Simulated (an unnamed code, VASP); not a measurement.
# Cross-check of Al2O3 (partly crystallised Al2O3) between VASP and the unnamed code

One calculation is typed for both programs; each brings its own data sets. How far apart do they land? Of the first pair: The structure shown is the start of the unnamed-code relaxation below; VASP solves that cell, so the two are compared at the walk's first step.

Main program and level: unnamed code; plane waves, with VASP 6.6.1 beside it; PBE.

**1. The starting structure**

The cell holds 155 atoms: 62 Al and 93 O. Its edges and angles: a = 11.604 Å, b = 11.604 Å, c = 11.604 Å, α = 90.0°, β = 90.0°, γ = 90.0°. As first built, before any earlier steps moved the atoms or strained the cell (in the runner's words): 155 atoms (62 Al, 93 O) placed at random at 3.36 g/cm^3, melted at 5000 K for 10 ps at fixed volume with the Morse and Coulomb pair potential with partial charges (Pedone, Malavasi, Menziani, Cormack and Segre, J. Phys. Chem. B 110, 11780 (2006)). Quenched from 5000 K to 300 K at 20 K/ps and fixed volume, held 5 ps, then minimised at fixed cell.

**2. The unnamed code: relaxation, PBE**

The unnamed code runs on its default PAW (the set named soft_2) files.

The two programs are compared at the cell with which this relaxation starts, whose forces are those of its first step.

input.yaml reads:

```yaml
crystal:
  lattice:
    - [11.6041, 0.0, 0.0]
    - [0.0, 11.6041, 0.0]
    - [0.0, 0.0, 11.6041]
  atoms:
    - { symbol: Al, position: [0.68256, 0.3321, 0.4571] }
    - { symbol: Al, position: [0.44655, 0.87487, 0.1742] }
    - { symbol: Al, position: [0.92786, 0.70665, 0.6522] }
    - { symbol: Al, position: [0.16834, 0.23612, 0.73634] }
    - { symbol: Al, position: [0.3493, 0.38873, 0.86958] }
    - { symbol: Al, position: [0.38764, 0.29756, 0.10494] }
    - { symbol: Al, position: [0.9678, 0.67567, 0.92525] }
    - { symbol: Al, position: [0.00361, 0.35168, 0.16112] }
    - { symbol: Al, position: [0.74307, 0.59171, 0.55297] }
    - { symbol: Al, position: [0.00132, 0.1069, 0.15629] }
    - { symbol: Al, position: [0.51136, 0.54386, 0.45207] }
    - { symbol: Al, position: [0.66159, 0.0357, 0.43081] }
    - { symbol: Al, position: [0.15773, 0.48201, 0.01812] }
    - { symbol: Al, position: [0.15196, 0.5042, 0.73898] }
    - { symbol: Al, position: [0.98188, 0.33632, 0.87875] }
    - { symbol: Al, position: [0.62114, 0.74123, 0.01001] }
    - { symbol: Al, position: [0.84781, 0.48187, 0.32048] }
    - { symbol: Al, position: [0.00295, 0.96907, 0.94627] }
    - { symbol: Al, position: [0.93751, 0.42781, 0.64208] }
    - { symbol: Al, position: [0.61567, 0.01626, 0.04016] }
    - { symbol: Al, position: [0.67631, 0.32832, 0.72605] }
    - { symbol: Al, position: [0.83766, 0.82639, 0.10879] }
    - { symbol: Al, position: [0.04042, 0.02532, 0.39733] }
    - { symbol: Al, position: [0.56807, 0.08401, 0.80082] }
    - { symbol: Al, position: [0.55104, 0.80709, 0.76078] }
    - { symbol: Al, position: [0.77246, 0.54445, 0.06931] }
    - { symbol: Al, position: [0.89827, 0.18247, 0.57017] }
    - { symbol: Al, position: [0.32511, 0.71817, 0.64512] }
    - { symbol: Al, position: [0.33317, 0.38866, 0.58993] }
    - { symbol: Al, position: [0.06284, 0.31498, 0.42077] }
[... 119 atom lines left out ...]
    - { symbol: O, position: [0.49138, 0.78465, 0.9283] }
    - { symbol: O, position: [0.124, 0.02008, 0.22814] }
    - { symbol: O, position: [0.54504, 0.9285, 0.40954] }
    - { symbol: O, position: [0.85805, 0.02566, 0.90109] }
    - { symbol: O, position: [0.23003, 0.60727, 0.67186] }
    - { symbol: O, position: [0.21879, 0.48382, 0.8749] }
kpoints:
  mp_grid: { grid: [1, 1, 1] }
hamiltonian:
  xc: pbe
scf:
  occupations: { method: gaussian, width: 0.05 }
output:
  forces: true
relax:
  f_tol: 0.05
  max_steps: 120
```

On the command line:

```console
dft run input.yaml --threads 4 --pin off --max-ram 8192MiB --backend cpu --events-out ev --progress --plain --runs-dir out
```

Numbers of over 12 decimals in the logs are rounded to 6 here.

The program printed:

```text
Engine: dft, x86_64-unknown-linux-gnu
Pseudopotentials: kind: paw
Pseudopotential: Al, paw, valence charge 3, recommended cutoff 420 eV (normal), Al.paw
Pseudopotential: O, paw, valence charge 6, recommended cutoff 420 eV (normal), O.paw
Functional definition: PBE
  parameter kappa = 0.804
  parameter beta = 0.066725
  exchange = pbe_x(kappa = kappa, mu = beta*pi^2/3)
  correlation = pbe_c(beta = beta)
Crystal: 155 atoms, lattice volume = 1562.552 Å³
Basis set: ecut = 420 eV, 30647 PW (Γ), exchange–correlation on 160×160×160 points (8 copies of the dense FFT grid, shifted against one another)
Bands: 527, of which v1, the nominal top of the filled ones, is band 372 counted from 1 (371 counted from 0)
Symmetry: 1 space group operations
Space group: P1 (ITA 1), of the structure as read, at distance tolerance 1.2e-4 Å
k-points: 1
Non-local potential: Al, projectors of the file, l = 0: 2, l = 1: 2, l = 2: 1
Non-local potential: O, projectors of the file, l = 0: 2, l = 1: 2, l = 2: 1
PAW form: soft (Blöchl's): semilocal exchange-correlation on the pseudo side does not see the compensation charge
PAW one-centre angular grid: Al, 110 points (default); XC on 64 Gauss nodes
PAW one-centre angular grid: O, 110 points (default); XC on 64 Gauss nodes
Initial density: superposition of atomic densities (neutral atoms: chi_scale 0, normalization atom), corrected by the library's trained network
Initial wavefunctions: pseudopotential atomic-orbital guess
Functional: x = pbe(κ = 0.804, μ = 0.219515), c = pbe(β = 0.066725)
SCF iter   1: F=—  HF=-86309.183820 eV  |F-HF|=—  |Δ(HF+E_count)|=         —  Δρ=2.21e-3  dr2=1.24e-1  ethr=1.77e-3  ⟨swp⟩=6.0  Hψ=2363  notcnv=0  defer=81
preconditioner: auto → Resta (q_TF=auto, 2.411 Å⁻¹)  ε∞=3.6  [insulator: Δε(μ)=3.821 eV  Ē_g=15.972 eV  σ=0.050 eV  W_gap=1.00  n_scr=364 (ndim 8)  ℏωp=25.6 eV  f_vac=0.006  D(μ)=0.00/eV (n_scr^D=0)  ε∞_Penn≈3.6]
SCF iter   2: F=—  HF=-86309.176412 eV  |F-HF|=—  |Δ(HF+E_count)|=   7.41e-3  Δρ=1.16e-3  dr2=5.09e-2  ethr=1.67e-5  ⟨swp⟩=2.0  Hψ=928  notcnv=0  defer=131
SCF iter   3: F=—  HF=-86309.172491 eV  |F-HF|=—  |Δ(HF+E_count)|=   3.92e-3  Δρ=4.22e-4  dr2=5.25e-3  ethr=6.84e-6  ⟨swp⟩=2.0  Hψ=631  notcnv=0  defer=131
SCF iter   4: F=—  HF=-86309.170937 eV  |F-HF|=—  |Δ(HF+E_count)|=   1.55e-3  Δρ=1.43e-4  dr2=6.38e-4  ethr=7.06e-7  ⟨swp⟩=3.0  Hψ=897  notcnv=0  defer=147
SCF iter   5: F=—  HF=-86309.170808 eV  |F-HF|=—  |Δ(HF+E_count)|=   1.29e-4  Δρ=3.95e-5  dr2=3.19e-5  ethr=8.58e-8  ⟨swp⟩=2.0  Hψ=582  notcnv=0  defer=147
SCF iter   6: F=-86309.170804 eV  HF=-86309.170806 eV  |F-HF|=1.55e-6  |Δ(HF+E_count)|=   1.76e-6  Δρ=1.43e-5  dr2=3.01e-6  ethr=4.29e-9  ⟨swp⟩=3.0  Hψ=1181  notcnv=0
SCF 1 converged in 6 iterations: F = -86309.170804 eV  dr2 = 3.01e-6
  greatest PAW one-centre occupation: 0.864 electrons in one spin orbital (limit 2), on the O atom at site 70 (counted from 0), in its partial waves of l = 0
relax step   1: F+E_penalty+E_count = -86309.17080426 eV  Δ(F+E_penalty+E_count) = +0.000e0 eV  max|allowed force component| = 1.318e0 eV/Å  Δτ_max = 0.0000 Å  (6 SCF iters, dr2 threshold 6.25e-5 eV, accepted)
Initial density: handed on by an earlier stage of this run
Initial wavefunctions: those handed on with the density
iter 1 solved again at ethr=4.10e-5 eV; its pass at ethr=3.10e-3 eV (dr2=3.05e-1 eV) is discarded
SCF iter   1: F=—  HF=-86310.555104 eV  |F-HF|=—  |Δ(HF+E_count)|=         —  Δρ=4.09e-3  dr2=3.07e-1  ethr=4.10e-5  ⟨swp⟩=1.0  Hψ=1596  notcnv=0  defer=148
preconditioner: auto → Resta (q_TF=auto, 2.411 Å⁻¹)  ε∞=3.6  [insulator: Δε(μ)=3.774 eV  Ē_g=15.965 eV  σ=0.050 eV  W_gap=1.00  n_scr=364 (ndim 8)  ℏωp=25.6 eV  f_vac=0.006  D(μ)=0.00/eV (n_scr^D=0)  ε∞_Penn≈3.6]
SCF iter   2: F=—  HF=-86310.476602 eV  |F-HF|=—  |Δ(HF+E_count)|=   7.85e-2  Δρ=2.07e-3  dr2=8.77e-2  ethr=4.10e-5  ⟨swp⟩=2.0  Hψ=666  notcnv=0  defer=148
SCF iter   3: F=—  HF=-86310.450879 eV  |F-HF|=—  |Δ(HF+E_count)|=   2.57e-2  Δρ=2.84e-4  dr2=2.23e-3  ethr=1.18e-5  ⟨swp⟩=2.0  Hψ=667  notcnv=0  defer=148
SCF iter   4: F=—  HF=-86310.450509 eV  |F-HF|=—  |Δ(HF+E_count)|=   3.69e-4  Δρ=1.06e-4  dr2=2.58e-4  ethr=2.99e-7  ⟨swp⟩=3.0  Hψ=898  notcnv=0  defer=148
iter 5 did not close the SCF: its close was put off for the readings that it lacked (scf_convergence_deferred on its scf_iter line)
SCF iter   5: F=-86310.450436 eV  HF=-86310.450456 eV  |F-HF|=2.04e-5  |Δ(HF+E_count)|=   5.28e-5  Δρ=3.18e-5  dr2=2.96e-5  ethr=3.47e-8  ⟨swp⟩=2.0  Hψ=652  notcnv=0  defer=148
SCF iter   6: F=-86310.450449 eV  HF=-86310.450450 eV  |F-HF|=8.16e-7  |Δ(HF+E_count)|=   6.70e-6  Δρ=8.55e-6  dr2=1.40e-6  ethr=3.98e-9  ⟨swp⟩=1.0  Hψ=1181  notcnv=0
SCF 2 converged in 6 iterations: F = -86310.450449 eV  dr2 = 1.40e-6
[...]
- { symbol: Al, position: [0.610148, 0.410397, 0.228258] }
    - { symbol: Al, position: [0.229898, 0.790143, 0.040469] }
    - { symbol: Al, position: [0.718223, 0.937862, 0.632871] }
    - { symbol: Al, position: [0.392050, 0.921716, 0.908822] }
    - { symbol: Al, position: [0.223116, 0.133043, 0.963717] }
    - { symbol: Al, position: [0.373532, 0.560374, 0.133706] }
    - { symbol: Al, position: [0.139844, 0.825233, 0.803403] }
    - { symbol: Al, position: [0.506912, 0.169347, 0.576643] }
    - { symbol: Al, position: [0.387172, 0.673595, 0.892059] }
    - { symbol: Al, position: [0.147121, 0.839824, 0.524820] }
    - { symbol: Al, position: [0.048609, 0.871935, 0.215056] }
    - { symbol: Al, position: [0.551295, 0.450530, 0.983104] }
    - { symbol: Al, position: [0.262236, 0.133528, 0.502120] }
    - { symbol: Al, position: [0.538171, 0.800627, 0.483068] }
    - { symbol: O, position: [0.175994, 0.778693, 0.191706] }
    - { symbol: O, position: [0.106631, 0.845569, 0.968740] }
    - { symbol: O, position: [0.959855, 0.746957, 0.173093] }
    - { symbol: O, position: [0.590490, 0.557661, 0.591841] }
    - { symbol: O, position: [0.201454, 0.966632, 0.455223] }
    - { symbol: O, position: [0.362103, 0.850918, 0.299874] }
    - { symbol: O, position: [0.843622, 0.274609, 0.915960] }
    - { symbol: O, position: [1.004205, 0.567803, 0.584560] }
    - { symbol: O, position: [0.638388, 0.579435, 0.977768] }
    - { symbol: O, position: [0.510709, 0.030950, 0.930376] }
    - { symbol: O, position: [0.298312, 0.172599, 0.096675] }
    - { symbol: O, position: [0.532955, 0.00175669, 0.165724] }
    - { symbol: O, position: [0.046870, 0.950462, 0.789779] }
    - { symbol: O, position: [0.689664, 0.735824, 0.839402] }
    - { symbol: O, position: [0.544674, 0.410471, 0.378350] }
    - { symbol: O, position: [0.00793462, 0.832445, 0.582162] }
    - { symbol: O, position: [0.147292, 0.188669, 0.411142] }
    - { symbol: O, position: [0.310584, 0.589219, 0.271584] }
    - { symbol: O, position: [0.344884, 0.109961, 0.340481] }
    - { symbol: O, position: [0.043429, 0.369933, 0.00834494] }
    - { symbol: O, position: [0.387628, 0.045585, 0.548363] }
    - { symbol: O, position: [0.450377, 0.328753, 0.970176] }
    - { symbol: O, position: [0.700708, 0.887459, 0.019297] }
    - { symbol: O, position: [0.242332, 0.257039, 0.866475] }
[...]
- { symbol: O, position: [0.827301, 0.712947, 0.509365] }
    - { symbol: O, position: [0.315137, 0.324961, 0.274432] }
    - { symbol: O, position: [0.498408, 0.785814, 0.920511] }
    - { symbol: O, position: [0.129735, 0.020080, 0.237831] }
    - { symbol: O, position: [0.538922, 0.935888, 0.407832] }
    - { symbol: O, position: [0.855728, 0.021102, 0.903773] }
    - { symbol: O, position: [0.238573, 0.599085, 0.666806] }
    - { symbol: O, position: [0.216405, 0.485518, 0.876351] }
```

Run time: 2.2 min. Hardware: 4 threads of AMD EPYC 7R43 (Zen 3), shared host; peak memory 2.3 GiB.

**3. VASP: single point, PBE, start cell, pair 1**

The same cell, functional, mesh and smearing now go to VASP, with its own data sets.

Lines of VASP's logs that name or quote its potential files are left out.

INCAR reads:

```
SYSTEM = Al2O3
PREC = Accurate
ENCUT = 520
EDIFF = 1E-06
NELM = 120
ISMEAR = 0
SIGMA = 0.05
LREAL = Auto
ALGO = Normal
GGA = PE
NBANDS = 480
LORBIT = 11
LWAVE = .FALSE.
LCHARG = .FALSE.
ISIF = 2
LASPH = .TRUE.
GGA_COMPAT = .FALSE.
EFERMI = MIDGAP
```

POSCAR reads:

```
Al2O3
1.0
   11.6041000000      0.0000000000      0.0000000000
    0.0000000000     11.6041000000      0.0000000000
    0.0000000000      0.0000000000     11.6041000000
Al O
62 93
Direct
    0.6825604743      0.3320981377      0.4570970605
    0.4465490646      0.8748718125      0.1741970510
    0.9278617041      0.7066467886      0.6522005153
    0.1683370533      0.2361234391      0.7363431890
    0.3492989547      0.3887332925      0.8695805793
    0.3876388518      0.2975586215      0.1049370481
    0.9677958653      0.6756663593      0.9252505580
    0.0036107927      0.3516774244      0.1611240855
    0.7430735688      0.5917132738      0.5529683474
    0.0013184995      0.1069018709      0.1562895873
    0.5113623633      0.5438594979      0.4520729742
    0.6615937470      0.0357028981      0.4308132470
    0.1577287338      0.4820106686      0.0181229048
    0.1519635301      0.5042011013      0.7389801880
    0.9818770952      0.3363207832      0.8787497522
    0.6211425272      0.7412293931      0.0100137021
    0.8478124111      0.4818727863      0.3204815539
    0.0029472342      0.9690712765      0.9462689911
    0.9375134651      0.4278056894      0.6420834016
    0.6156703234      0.0162614938      0.0401582199
    0.6763126826      0.3283236098      0.7260537224
    0.8376608268      0.8263889487      0.1087891349
    0.0404167493      0.0253186374      0.3973337010
    0.5680664593      0.0840134091      0.8008203997
    0.5510379952      0.8070940443      0.7607828268
    0.7724597341      0.5444541154      0.0693117088
    0.8982687154      0.1824699891      0.5701691643
    0.3251092286      0.7181685783      0.6451168122
    0.3331667256      0.3886557337      0.5899294215
    0.0628398583      0.3149834972      0.4207736921
[... 119 atom lines left out ...]
    0.4913780474      0.7846537000      0.9283012039
    0.1239992761      0.0200791100      0.2281435010
    0.5450401151      0.9284994097      0.4095362846
    0.8580501719      0.0256633431      0.9010866849
    0.2300307650      0.6072681208      0.6718573608
    0.2187933575      0.4838203738      0.8748976655
```

KPOINTS reads:

```
Automatic mesh
0
Gamma
1 1 1
0 0 0
```

PAW data sets: Al and O (PBE family, release 64).

On the command line:

```console
export OMP_NUM_THREADS=3
mpirun -np 1 vasp_gam
```

The program printed:

```text
[banner, memory and clock lines left out]
running    1 mpi-ranks, on    1 nodes
[...]
Offloading initialized ...    1 GPUs detected
[...]
LDA part: xc-table for (Slater+PW92), standard interpolation
 POSCAR, INCAR and KPOINTS ok, starting setup
[...]
entering main loop
       N       E                     dE             d eps       ncg     rms          rms(c)
DAV:   1     0.623839074111E+04    0.62384E+04   -0.44365E+05   968   0.155E+03
DAV:   2    -0.765434290138E+03   -0.70038E+04   -0.67710E+04  1176   0.366E+02
DAV:   3    -0.128403655549E+04   -0.51860E+03   -0.51501E+03  1128   0.103E+02
DAV:   4    -0.129281592782E+04   -0.87794E+01   -0.87444E+01  1144   0.150E+01
[...]
DAV:  17    -0.113968599402E+04    0.96217E-06   -0.31954E-05  1128   0.108E-02    0.104E-02
DAV:  18    -0.113968599288E+04    0.11395E-05   -0.10652E-05  1120   0.663E-03    0.545E-03
DAV:  19    -0.113968599237E+04    0.51253E-06   -0.35425E-06   848   0.381E-03
   1 F= -.11396860E+04 E0= -.11396860E+04  d E =0.000000E+00
```

OUTCAR, selected parts (step 3):

```text
  FREE ENERGIE OF THE ION-ELECTRON SYSTEM (eV)
  ---------------------------------------------------
  free  energy   TOTEN  =     -1139.6859923676 eV

  energy  without entropy=    -1139.6859923676  energy(sigma->0) =    -1139.68599237
```

The run ends at a pressure of 1.69 GPa, with forces up to 1.7 eV/Å.

**4. Side by side**

Known differences besides the potentials themselves: the cutoff is 420 eV in the unnamed code and 520 eV in VASP (PREC = Accurate, projectors in real space). Total energies have different zeros and are not compared.

Forces on 9 of the 155 atoms, those with the largest forces and the largest differences (eV/Å; atoms numbered as in POSCAR):

```tsv
atom	unnamed code x, y, z	VASP x, y, z
Al21	-0.026, 0.100, -0.552	-0.050, 0.094, -0.531
Al31	-0.062, -0.256, -0.585	-0.034, -0.241, -0.582
O70	-0.277, 0.341, 1.010	-0.288, 0.335, 1.030
O85	1.318, -1.010, -0.225	1.331, -1.033, -0.224
O104	0.064, 0.735, 0.898	0.068, 0.734, 0.904
O111	0.421, -1.220, -0.217	0.421, -1.231, -0.220
O134	-0.912, -0.585, 0.206	-0.939, -0.604, 0.202
O139	-0.336, 0.727, -0.785	-0.344, 0.750, -0.797
O148	0.945, 0.423, 0.471	0.953, 0.445, 0.463
```

The forces differ by 9.4 meV/Å r.m.s., which is 2.5 % of the r.m.s. force of 0.383 eV/Å (both taken over all components).

**5. The unnamed code: relaxation, PBE**

This run makes the geometry at which the two programs are then compared.

The structure compared here is the end of the unnamed-code relaxation.

This is the run of step 2 again, met here at its other cell.

**6. VASP: single point, PBE, relaxed atoms in a fixed cell, pair 2**

The same cell, functional, mesh and smearing now go to VASP, with its own data sets.

INCAR is that of step 3.

POSCAR reads:

```
Al2O3
1.0
   11.6041000000      0.0000000000      0.0000000000
    0.0000000000     11.6041000000      0.0000000000
    0.0000000000      0.0000000000     11.6041000000
Al O
62 93
Direct
    0.6745700000      0.3226900000      0.4554900000
    0.4473000000      0.8747300000      0.1738400000
    0.9255100000      0.7138300000      0.6490800000
    0.1571000000      0.2385600000      0.7352000000
    0.3428300000      0.3855100000      0.8636100000
    0.3814300000      0.3037600000      0.1120100000
    0.9708500000      0.6777300000      0.9278800000
    0.9983600000      0.3501100000      0.1622800000
    0.7375500000      0.5955500000      0.5531600000
    0.0086100000      0.1063200000      0.1593600000
    0.5125200000      0.5420300000      0.4562500000
    0.6587000000      0.0446000000      0.4356400000
    0.1513100000      0.4802000000      0.0193700000
    0.1441400000      0.5090100000      0.7374100000
    0.9783000000      0.3360400000      0.8766700000
    0.6252300000      0.7398900000      0.0071400000
    0.8393300000      0.4719300000      0.3200900000
    0.9995000000      0.9624200000      0.9502500000
    0.9233900000      0.4379200000      0.6408500000
    0.6153000000      0.0117100000      0.0337200000
    0.6775800000      0.3179100000      0.7258100000
    0.8379600000      0.8269300000      0.1167900000
    0.0527900000      0.0366300000      0.3963400000
    0.5689100000      0.0743800000      0.7924700000
    0.5565100000      0.8110300000      0.7613600000
    0.7679300000      0.5423600000      0.0725000000
    0.8951400000      0.1915200000      0.5798200000
    0.3263300000      0.7168600000      0.6382900000
    0.3244500000      0.4030300000      0.5883800000
    0.0605200000      0.3168600000      0.4207900000
[... 119 atom lines left out ...]
    0.4984100000      0.7858100000      0.9205100000
    0.1297300000      0.0200800000      0.2378300000
    0.5389200000      0.9358900000      0.4078300000
    0.8557300000      0.0211000000      0.9037700000
    0.2385700000      0.5990900000      0.6668100000
    0.2164100000      0.4855200000      0.8763500000
```

KPOINTS is that of step 3.

The program printed:

```text
[... set-up lines as in an earlier step ...]
 entering main loop
       N       E                     dE             d eps       ncg     rms          rms(c)
DAV:   1     0.628352823245E+04    0.62835E+04   -0.44262E+05   960   0.155E+03
DAV:   2    -0.756648665827E+03   -0.70402E+04   -0.68054E+04  1176   0.366E+02
DAV:   3    -0.128233788061E+04   -0.52569E+03   -0.52194E+03  1136   0.104E+02
DAV:   4    -0.129147195520E+04   -0.91341E+01   -0.90971E+01  1136   0.152E+01
[...]
DAV:  18    -0.114296386125E+04    0.24485E-05   -0.36703E-05  1120   0.129E-02    0.939E-03
DAV:  19    -0.114296386011E+04    0.11345E-05   -0.78748E-06  1048   0.619E-03    0.376E-03
DAV:  20    -0.114296386051E+04   -0.39670E-06   -0.34872E-06   888   0.413E-03
   1 F= -.11429639E+04 E0= -.11429639E+04  d E =0.000000E+00
```

From OUTCAR (step 6):

```text
  FREE ENERGIE OF THE ION-ELECTRON SYSTEM (eV)
  ---------------------------------------------------
  free  energy   TOTEN  =     -1142.9638605086 eV

  energy  without entropy=    -1142.9638605086  energy(sigma->0) =    -1142.96386051
```

The run ends at a pressure of -1.53 GPa, with forces up to 0.060 eV/Å.

**7. Side by side**

Compared:

```tsv
quantity	unnamed code	VASP	difference
gap on the k mesh (eV)	3.557	3.540	+0.017
```

The largest component of a force difference here is 25 meV/Å. A gap on the mesh is an upper bound, since the band edges may lie between its points.

**8. Results**

```yaml
r_m_s_force_difference_single_point_pbe_start_cell_pair_1: 2.5 % of the r.m.s. force
difference_in_gap_on_the_k_mesh_single_point_pbe_relaxed_atoms_in_a_fixed_cell_pair_2: 0.017 eV
r_m_s_force_difference_single_point_pbe_relaxed_atoms_in_a_fixed_cell_pair_2: 8.0 meV/Å
```

The r.m.s. force difference is 2.5 % of the r.m.s. force (single point, PBE, start cell, pair 1), within the 3 % picked in this series as the mark of a large difference. How closely two codes agree says nothing of how well the functional describes the real material.

[Lines on the potential files, build, host, timing and source positions are cut from VASP's logs without a mark.]

[Logs are printed without paths, hosts, clocks, repeated set-up lines and the standing remarks that a program may print on its own settings, such as how far it seeks lower states.]

[Hosts, paths, dates, database ids (printed as entryN), source tags and the programs' standing remarks are cut or masked in the printed files.]

[VASP runs that did not converge can be left out without a line of their own.]
